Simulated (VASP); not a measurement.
# Al4Ni3Pt (Im-3m) in VASP: single point with PBE

Aim: the single point of Al4Ni3Pt with PBE.

Everything below comes from runs of VASP 6.6.1. Logs are shortened: lines on timing, memory, paths and dates and some standing lists are left out, and cuts for length are marked.

## (1) The cell of the first run

The structure is cubic, space group Im-3m (No. 229). Conventional cell: a = 5.908 Å, b = 5.908 Å, c = 5.908 Å, α = 90.00°, β = 90.00°, γ = 90.00°. Al (site symmetry -3m) has 6 Ni at 2.56 Å and 2 Pt at 2.56 Å and 6 Al at 2.95 Å within 3.4 Å. Within 3.4 Å of Ni (site symmetry 4/mmm) lie 8 Al at 2.56 Å and 4 Ni at 2.95 Å and 2 Pt at 2.95 Å. Pt (site symmetry m-3m) has 8 Al at 2.56 Å and 6 Ni at 2.95 Å within 3.4 Å.

## (2) Single point, PBE

Contents of POSCAR:

```
Al4Ni3Pt
1.0
   -2.9537798046      2.9537798046      2.9537798046
    2.9537798046     -2.9537798046      2.9537798046
    2.9537798046      2.9537798046     -2.9537798046
Al Ni Pt
4 3 1
Direct
    0.0000000000      0.5000000000      0.0000000000
    0.5000000000      0.5000000000      0.5000000000
    0.0000000000      0.0000000000      0.5000000000
    0.5000000000      0.0000000000      0.0000000000
    0.5000000000      0.0000000000      0.5000000000
    0.5000000000      0.5000000000      0.0000000000
    0.0000000000      0.5000000000      0.5000000000
    0.0000000000      0.0000000000      0.0000000000
```

Contents of INCAR.step1:

```
SYSTEM = Al4Ni3Pt
PREC = Accurate ; ENCUT = 520
EDIFF = 1E-6 ; ISMEAR = 0
SIGMA = 0.1 ; LREAL = .FALSE.
LASPH = .TRUE. ; NELM = 120
ALGO = Normal ; ISIF = 2
LWAVE = .FALSE. ; LCHARG = .TRUE.
LMAXMIX = 4 ; GGA = PE
NBANDS = 36 ; GGA_COMPAT = .FALSE.
NEDOS = 2001 ; LORBIT = 11
```

Contents of KPOINTS.step1:

```
regular mesh
0
G
  10 10 10
  0 0 0
```

Contents of INCAR.step2:

```
SYSTEM = Al4Ni3Pt
PREC = Accurate ; ENCUT = 520
EDIFF = 1E-6 ; ISMEAR = -5
SIGMA = 0.1 ; LREAL = .FALSE.
LASPH = .TRUE. ; NELM = 120
ALGO = Normal ; ISIF = 2
LWAVE = .FALSE. ; LCHARG = .FALSE.
LMAXMIX = 4 ; GGA = PE
LORBIT = 10 ; NBANDS = 36
NEDOS = 1001 ; ICHARG = 11
GGA_COMPAT = .FALSE.
```

Contents of KPOINTS.step2:

```
regular mesh
0
G
  15 15 15
  0 0 0
```

Potentials or basis: VASP PAW PBE potentials, release 64 (Al, Ni, Pt).

Command:

```console
> cat potpaw_PBE.64/Al/POTCAR potpaw_PBE.64/Ni/POTCAR potpaw_PBE.64/Pt/POTCAR > POTCAR
> cp INCAR.step1 INCAR
> cp KPOINTS.step1 KPOINTS
> mpirun -np 1 vasp_std > vasp.out
> cp INCAR.step2 INCAR
> cp KPOINTS.step2 KPOINTS
> mpirun -np 1 vasp_std > vasp.out
```

OUTCAR:

```text
SYSTEM = Al4Ni3Pt
   PREC = Accurate
   ENCUT = 520
   EDIFF = 1E-6
   ISMEAR = -5
   LREAL = .FALSE.
   LASPH = .TRUE.
   NELM = 120
   ISIF = 2
   GGA = PE
   LORBIT = 10
   ICHARG = 11

 ion  position               nearest neighbor table
   1  0.000  0.500  0.000-   5 2.56   6 2.56   7 2.56   8 2.56   7 2.56   8 2.56   6 2.56   5 2.56
                             4 2.95   3 2.95   2 2.95   2 2.95   4 2.95   3 2.95
   2  0.500  0.500  0.500-   5 2.56   6 2.56   7 2.56   8 2.56   6 2.56   5 2.56   7 2.56   8 2.56
                             4 2.95   4 2.95   1 2.95   1 2.95   3 2.95   3 2.95
   3  0.000  0.000  0.500-   5 2.56   6 2.56   7 2.56   8 2.56   8 2.56   7 2.56   5 2.56   6 2.56
                             4 2.95   1 2.95   1 2.95   4 2.95   2 2.95   2 2.95
   4  0.500  0.000  0.000-   5 2.56   6 2.56   7 2.56   8 2.56   5 2.56   6 2.56   8 2.56   7 2.56
                             3 2.95   2 2.95   1 2.95   3 2.95   1 2.95   2 2.95
   5  0.500  0.000  0.500-   1 2.56   2 2.56   3 2.56   4 2.56   4 2.56   2 2.56   3 2.56   1 2.56
                             7 2.95   6 2.95   8 2.95   8 2.95   7 2.95   6 2.95
   6  0.500  0.500  0.000-   1 2.56   2 2.56   3 2.56   4 2.56   2 2.56   4 2.56   1 2.56   3 2.56
                             7 2.95   5 2.95   8 2.95   7 2.95   8 2.95   5 2.95
   7  0.000  0.500  0.500-   1 2.56   2 2.56   3 2.56   4 2.56   1 2.56   3 2.56   2 2.56   4 2.56
                             6 2.95   8 2.95   8 2.95   6 2.95   5 2.95   5 2.95
   8  0.000  0.000  0.000-   1 2.56   2 2.56   3 2.56   4 2.56   3 2.56   1 2.56   4 2.56   2 2.56
                             6 2.95   7 2.95   7 2.95   5 2.95   6 2.95   5 2.95

  LATTYP: Found a body centered cubic cell.
 ALAT       =     5.9075596092

  Lattice vectors:

 A1 = (  -2.9537798046,   2.9537798046,   2.9537798046)
 A2 = (   2.9537798046,  -2.9537798046,   2.9537798046)
 A3 = (   2.9537798046,   2.9537798046,  -2.9537798046)

Analysis of symmetry for initial positions (statically):
=====================================================================
 Subroutine PRICEL returns:
 Original cell was already a primitive cell.

 Routine SETGRP: Setting up the symmetry group for a
 body centered cubic supercell.

 Subroutine GETGRP returns: Found 48 space group operations
 (whereof 48 operations were pure point group operations)
 out of a pool of 48 trial point group operations.

The static configuration has the point symmetry O_h .

Analysis of symmetry for dynamics (positions and initial velocities):
=====================================================================
 Subroutine PRICEL returns:
 Original cell was already a primitive cell.

 Routine SETGRP: Setting up the symmetry group for a
 body centered cubic supercell.

 Subroutine GETGRP returns: Found 48 space group operations
 (whereof 48 operations were pure point group operations)
 out of a pool of 48 trial point group operations.

The dynamic configuration has the point symmetry O_h .

 Subroutine INISYM returns: Found 48 space group operations
 (whereof 48 operations are pure point group operations),
 and found     1 'primitive' translations

----------------------------------------------------------------------------------------

                                     Primitive cell

  volume of cell :     103.0847

  direct lattice vectors                    reciprocal lattice vectors
    -2.953779805  2.953779805  2.953779805     0.000000000  0.169274636  0.169274636
     2.953779805 -2.953779805  2.953779805     0.169274636  0.000000000  0.169274636
     2.953779805  2.953779805 -2.953779805     0.169274636  0.169274636  0.000000000

  length of vectors
     5.116096696  5.116096696  5.116096696     0.239390485  0.239390485  0.239390485

  position of ions in fractional coordinates (direct lattice)
     0.000000000  0.500000000  0.000000000
     0.500000000  0.500000000  0.500000000
     0.000000000  0.000000000  0.500000000
     0.500000000  0.000000000  0.000000000
     0.500000000  0.000000000  0.500000000
     0.500000000  0.500000000  0.000000000
     0.000000000  0.500000000  0.500000000
     0.000000000  0.000000000  0.000000000

  ion indices of the primitive-cell ions
   primitive index   ion index
                 1           1
                 2           2
                 3           3
                 4           4
                 5           5
                 6           6
                 7           7
                 8           8

----------------------------------------------------------------------------------------

 KPOINTS: regular mesh

Automatic generation of k-mesh.
 Grid dimensions read from file:
 generate k-points for:   15   15   15

 Generating k-lattice:

  Cartesian coordinates                     Fractional coordinates (reciprocal lattice)
     0.000000000  0.011284976  0.011284976     0.066666667  0.000000000  0.000000000
     0.011284976  0.000000000  0.011284976     0.000000000  0.066666667  0.000000000
     0.011284976  0.011284976  0.000000000     0.000000000  0.000000000  0.066666667

  Length of vectors
     0.015959366  0.015959366  0.015959366

  Shift w.r.t. Gamma in fractional coordinates (k-lattice)
     0.000000000  0.000000000  0.000000000

 TETIRR: Found   3891 inequivalent tetrahedra from    20250

 Subroutine IBZKPT returns following result:
 ===========================================

 Found    120 irreducible k-points:

 Following reciprocal coordinates:
            Coordinates               Weight
  0.000000  0.000000  0.000000      1.000000
  0.066667  0.000000  0.000000     12.000000
  0.133333  0.000000  0.000000     12.000000
  0.200000  0.000000  0.000000     12.000000
  0.266667  0.000000  0.000000     12.000000
  0.333333  0.000000  0.000000     12.000000
[... 16 lines left out ...]
  0.333333  0.200000  0.000000     48.000000
  0.400000  0.200000 -0.000000     24.000000
 [... further k-points ...]
   k-points           NKPTS =    120   k-points in BZ     NKDIM =    120   number of bands    NBANDS=     36
   number of dos      NEDOS =   1001   number of ions     NIONS =      8
   total plane-waves  NPLWV =  64000
   dimension x,y,z NGX =    40 NGY =   40 NGZ =   40
   dimension x,y,z NGXF=    80 NGYF=   80 NGZF=   80
   ions per type =               4   3   1
   NGX,Y,Z   is equivalent  to a cutoff of  13.00, 13.00, 13.00 a.u.
   NGXF,Y,Z  is equivalent  to a cutoff of  26.00, 26.00, 26.00 a.u.
 SYSTEM =  Al4Ni3Pt
   PREC   = accura    normal or accurate (medium, high low for compatibility)
   ISTART =      0    job   : 0-new  1-cont  2-samecut
   ICHARG =     11    charge: 1-file 2-atom 10-const
   ISPIN  =      1    spin polarized calculation?
   LNONCOLLINEAR =      F non collinear calculations
   LSORBIT =      F    spin-orbit coupling
   LASPH  =      T    aspherical Exc in radial PAW
   ENCUT  =  520.0 eV  38.22 Ry    6.18 a.u.   9.51  9.51  9.51*2*pi/ulx,y,z
   NELM   =    120;   NELMIN=  2; NELMDL=  0     # of ELM steps
   EDIFF  = 0.1E-05   stopping-criterion for ELM
   LREAL  =      F    real-space projection
[... 7 lines left out ...]
   TEBEG  =    0.0;   TEEND  =   0.0 temperature during run
   PSTRESS=    0.0 pullay stress
   NELECT =      52.0000    total number of electrons
   NUPDOWN=      -1.0000    fix difference up-down
   EMIN   =  10.00;   EMAX   =-10.00  energy-range for DOS
   EFERMI =   0.00;   METHOD = LEGACY
   ISMEAR =    -5;   SIGMA  =   0.10  broadening in eV -4-tet -1-fermi 0-gaus
   EFERMI_NEDOS =   21; number of points for ismear=-14 and -15
   IALGO  =     38    algorithm
   IMIX   =      4    mixing-type and parameters
     AMIX     =   0.40;   BMIX     =  1.00
     AMIX_MAG =   1.60;   BMIX_MAG =  1.00
  volume/ion in A,a.u.               =      12.89        86.96
  Fermi-wavevector in a.u.,A,eV,Ry     =   1.303200  2.462691 23.107196  1.698331
  Thomas-Fermi vector in A             =   2.434218
   LORBIT       =     10    0 simple, 1 ext, 2 COOP (PROOUT), +10 PAW based schemes
   GGA     = PE    functional components
   LHFCALC =     F    Hartree Fock is set to
   AEXX    =    0.0000 exact exchange contribution
   IVDW    =     0    specifies the selected vdW correction
   LEPSILON=     F    determine dielectric tensor
   LRPA    =     F    only Hartree local field effects (RPA)
 non-spin polarized calculation
 Fermi weights with tetrahedron method with Bloechl corrections
  energy-cutoff  :      520.00
  volume of cell :      103.08
 maximum number of plane-waves:      2800
 NGX is ok and might be reduce to    40

 number of electron      51.9999963 magnetization

 Free energy of the ion-electron system (eV)
  ---------------------------------------------------
  ext. energy  EPLUGINS =         0.00000000
  ---------------------------------------------------
  free energy    TOTEN  =       -43.19008600 eV

  energy without entropy =      -43.19008600  energy(sigma->0) =      -43.19008600

 E-fermi :  10.0556     XC(G=0): -11.9730

 val. band max:       10.1028278073   @ k =   0.1333   0.1333   0.1333
 cond. band min:      10.0458791048   @ k =  -0.4000  -0.4667   0.2667
 fundamental gap:     -0.0569487026
 Fermi energy:        10.0555654044

 k-point     1 :       0.0000    0.0000    0.0000
  band No.  band energies     occupation
      1      -1.1612      2.00000
      2       3.6321      2.00000
      3       3.6321      2.00000
      4       3.6321      2.00000
      5       4.9906      2.00000
      6       4.9906      2.00000
[... 28 lines left out ...]
     35      14.9613      0.00000
     36      14.9613      0.00000
[... 866 lines left out ...]
      6       4.9838      2.00000
[... 28 lines left out ...]
     35      15.9305      0.00000
     36      16.0677      0.00000

 [... further k-points ...]
[... 5 lines left out ...]
  --------------------------------------------------------------------------------------
  -------------------------------------------------------------------------------------
  Total        0.3884681      0.3884681      0.3884681      0.0000000     -0.0000000     -0.0000000
  in kB        6.0377008      6.0377008      6.0377008      0.0000000     -0.0000000     -0.0000000
  external PRESSURE =       6.0377008 kB  Pullay stress =       0.0000000 kB

 VOLUME and BASIS-vectors are now :
 -----------------------------------------------------------------------------
  energy-cutoff  :      520.00
  volume of cell :      103.08
      direct lattice vectors                 reciprocal lattice vectors
    -2.953779805  2.953779805  2.953779805     0.000000000  0.169274636  0.169274636
     2.953779805 -2.953779805  2.953779805     0.169274636  0.000000000  0.169274636
     2.953779805  2.953779805 -2.953779805     0.169274636  0.169274636  0.000000000

 POSITION                                       TOTAL-FORCE (eV/Angst)
 -----------------------------------------------------------------------------------
      1.47689     -1.47689      1.47689         0.000000     -0.000000      0.000000
      1.47689      1.47689      1.47689        -0.000000     -0.000000      0.000000
      1.47689      1.47689     -1.47689         0.000000      0.000000      0.000000
     -1.47689      1.47689      1.47689        -0.000000     -0.000000      0.000000
      0.00000      2.95378      0.00000         0.000000     -0.000000      0.000000
      0.00000      0.00000      2.95378        -0.000000      0.000000     -0.000000
      2.95378      0.00000      0.00000        -0.000000      0.000000     -0.000000
      0.00000      0.00000      0.00000        -0.000000     -0.000000      0.000000
 -----------------------------------------------------------------------------------
    total drift:                               -0.000000     -0.000000      0.000000

  FREE ENERGIE OF THE ION-ELECTRON SYSTEM (eV)
  ---------------------------------------------------
  free  energy   TOTEN  =       -43.1900860004 eV

  energy  without entropy=      -43.1900860004  energy(sigma->0) =      -43.19008600

 total charge

# of ion       s       p       d       tot
------------------------------------------
    1        0.374   0.395   0.000   0.769
    2        0.374   0.395   0.000   0.769
    3        0.374   0.395   0.000   0.769
    4        0.374   0.395   0.000   0.769
    5        0.443   0.462   8.460   9.366
    6        0.443   0.462   8.460   9.366
    7        0.443   0.462   8.460   9.366
    8        0.756   0.723   8.234   9.713
--------------------------------------------------
tot          3.583   3.689  33.614  40.886
```

Wall time 12 min (1 thread of Oxide Virtual Turin-like, shared host); peak memory 0.49 GiB.

What came out:

- Valence electrons inside the program's atomic spheres: Al 0.77; Ni 9.37; Pt 9.71

Caveat: spin-orbit coupling is left out, which moves the levels of the heavy elements. Spin polarisation is off, so any magnetic state and its effect on volume and gap are missing.
